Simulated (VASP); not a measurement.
# Al₂Pt, band structure: which settings are enough?

Al₂Pt, Fm-3m (no. 225), 3 atoms in the cell. PBEsol; PAW potentials Pt, Al (PBE set). VASP 6.6.1.

Wanted: band energies at the path's corners within 0.02 eV.

What the run is for: bands; Accuracy asked: standard; Route: KPOINTS_OPT.

Band energies at the path's corners: counted from the Fermi level of the mesh, whose own shifts they hold.

POSCAR:
```
Al2Pt
1.0
    0.0000000000      2.9550000000      2.9550000000
    2.9550000000      0.0000000000      2.9550000000
    2.9550000000      2.9550000000      0.0000000000
Pt Al
1 2
Direct
    0.0000000000      0.0000000000      0.0000000000
    0.7500000000      0.7500000000      0.7500000000
    0.2500000000      0.2500000000      0.2500000000
```

The series start from Plane-wave cutoff (eV): 280; Smearing width (eV): 0.1; k-point mesh: 9 × 9 × 9; Precision mode (PREC): Accurate; Bands in all (NBANDS): 24; Highest l that the mixer handles (LMAXMIX): 4. Each series keeps the choices made before it, and each single choice may use up half of a tolerance.

## Plane-wave cutoff (eV)

| Plane-wave cutoff (eV) | Band energies at the path's corners, largest deviation (eV) | Time (s) |
|---|---|---|
| 190 | 0.043 | 16 |
| 240 | 0.015 | 24 |
| 280 | 0.007 | 28 |
| 310 | 0.004 | 25 |
| 380 | 0.001 | 35 |
| 480 (reference) | 0.000 | 41 |

Chosen: 280, the loosest value from which every tighter one stays within half of the tolerance.

## Smearing width (eV)

| Smearing width (eV) | Band energies at the path's corners, largest deviation (eV) | Time (s) |
|---|---|---|
| 0.4 | 0.063 | 27 |
| 0.3 | 0.040 | 24 |
| 0.2 | 0.015 | 33 |
| 0.15 | 0.008 | 28 |
| 0.1 | 0.006 | 28 |
| 0.05 (reference) | 0.000 | 30 |

Chosen: 0.15.

These runs use the 9 × 9 × 9 mesh.

## k-point mesh

| k-point mesh | Band energies at the path's corners, largest deviation (eV) | Time (s) |
|---|---|---|
| 4 × 4 × 4 | 0.269 | 18 |
| 5 × 5 × 5 | 0.128 | 15 |
| 6 × 6 × 6 | 0.025 | 16 |
| 7 × 7 × 7 | 0.031 | 17 |
| 9 × 9 × 9 | 0.096 | 28 |
| 11 × 11 × 11 | 0.030 | 23 |
| 13 × 13 × 13 (reference) | 0.000 | 28 |

Chosen: 13 × 13 × 13; the next looser run is off by more than half of the tolerance, so convergence isn't shown beyond this value.

## Precision mode (PREC)

| Precision mode (PREC) | Band energies at the path's corners, largest deviation (eV) | Time (s) |
|---|---|---|
| SingleN | 0.002 | 17 |
| Normal | 0.000 | 19 |
| Accurate (reference) | 0.000 | 28 |

Chosen: SingleN.

## Bands in all (NBANDS)

| Bands in all (NBANDS) | Band energies at the path's corners, largest deviation (eV) | Time (s) |
|---|---|---|
| 13 | 0.000 | 12 |
| 14 | 0.000 | 11 |
| 15 | 0.000 | 13 |
| 17 | 0.000 | 15 |
| 24 | 0.000 | 17 |
| 34 (reference) | 0.000 | 26 |

Chosen: 13.

## Highest l that the mixer handles (LMAXMIX)

| Highest l that the mixer handles (LMAXMIX) | Band energies at the path's corners, largest deviation (eV) | Time (s) |
|---|---|---|
| 4 | 0.000 | 12 |
| 2 | 0.000 | 12 |
| 6 | 0.000 | 10 |

Chosen: 4; no other choice that stays within half of the tolerance saves 30 % of the time.

## All choices together

| Input | Band energies at the path's corners, largest deviation (eV) | Time (s) |
|---|---|---|
| the program's defaults (naive) | 0.259 | 6.2 |
| chosen settings | 0.005 | 12 |
| reference settings throughout | 0.000 | 96 |

The chosen settings stay within the tolerance of the reference run, but the reference itself isn't shown to be converged in: k-point mesh.

## The input

INCAR:
```
SYSTEM = Al2Pt
GGA = PS
ISMEAR = 1
SIGMA = 0.15
LWAVE = .FALSE.
LCHARG = .FALSE.
NBANDS = 13
PREC = SingleN
LASPH = .TRUE.
LREAL = .FALSE.
ALGO = Normal
EDIFF = 1E-6
NELM = 120
GGA_COMPAT = .FALSE.
ENCUT = 280
LMAXMIX = 4
```

KPOINTS:
```
Automatic mesh
0
Gamma
  13 13 13
  0 0 0
```

KPOINTS_OPT:
```
path GXWKGLUWLK,UX
12
line-mode
reciprocal
 0.0000000000  0.0000000000  0.0000000000  G
 0.5000000000  0.0000000000  0.5000000000  X

 0.5000000000  0.0000000000  0.5000000000  X
 0.5000000000  0.2500000000  0.7500000000  W

 0.5000000000  0.2500000000  0.7500000000  W
 0.3750000000  0.3750000000  0.7500000000  K

 0.3750000000  0.3750000000  0.7500000000  K
 0.0000000000  0.0000000000  0.0000000000  G

 0.0000000000  0.0000000000  0.0000000000  G
 0.5000000000  0.5000000000  0.5000000000  L

 0.5000000000  0.5000000000  0.5000000000  L
 0.6250000000  0.2500000000  0.6250000000  U

 0.6250000000  0.2500000000  0.6250000000  U
 0.5000000000  0.2500000000  0.7500000000  W

 0.5000000000  0.2500000000  0.7500000000  W
 0.5000000000  0.5000000000  0.5000000000  L

 0.5000000000  0.5000000000  0.5000000000  L
 0.3750000000  0.3750000000  0.7500000000  K

 0.6250000000  0.2500000000  0.6250000000  U
 0.5000000000  0.0000000000  0.5000000000  X
```

Commands:
```
cat potpaw_PBE.64/Pt/POTCAR potpaw_PBE.64/Al/POTCAR > POTCAR
mpirun -np 1 vasp_std > vasp.out
```

Limits: Spin-orbit coupling is off, though it shifts bands of the heavy elements by a tenth of an eV or more.

The chosen input took VASP 6.6.1 12 s on 1 core (AMD EPYC 9R45 (Zen 5)), a shared host.

## An input that fails: fixed density asked without a density file (and a path of k points in place of the mesh)

VASP's message: ERROR: charge density could not be read from file CHGCAR for ICHARG>10.

Changes against the starting input:
```
- NELM = 120
+ NELM = 96
+ ICHARG = 11
```
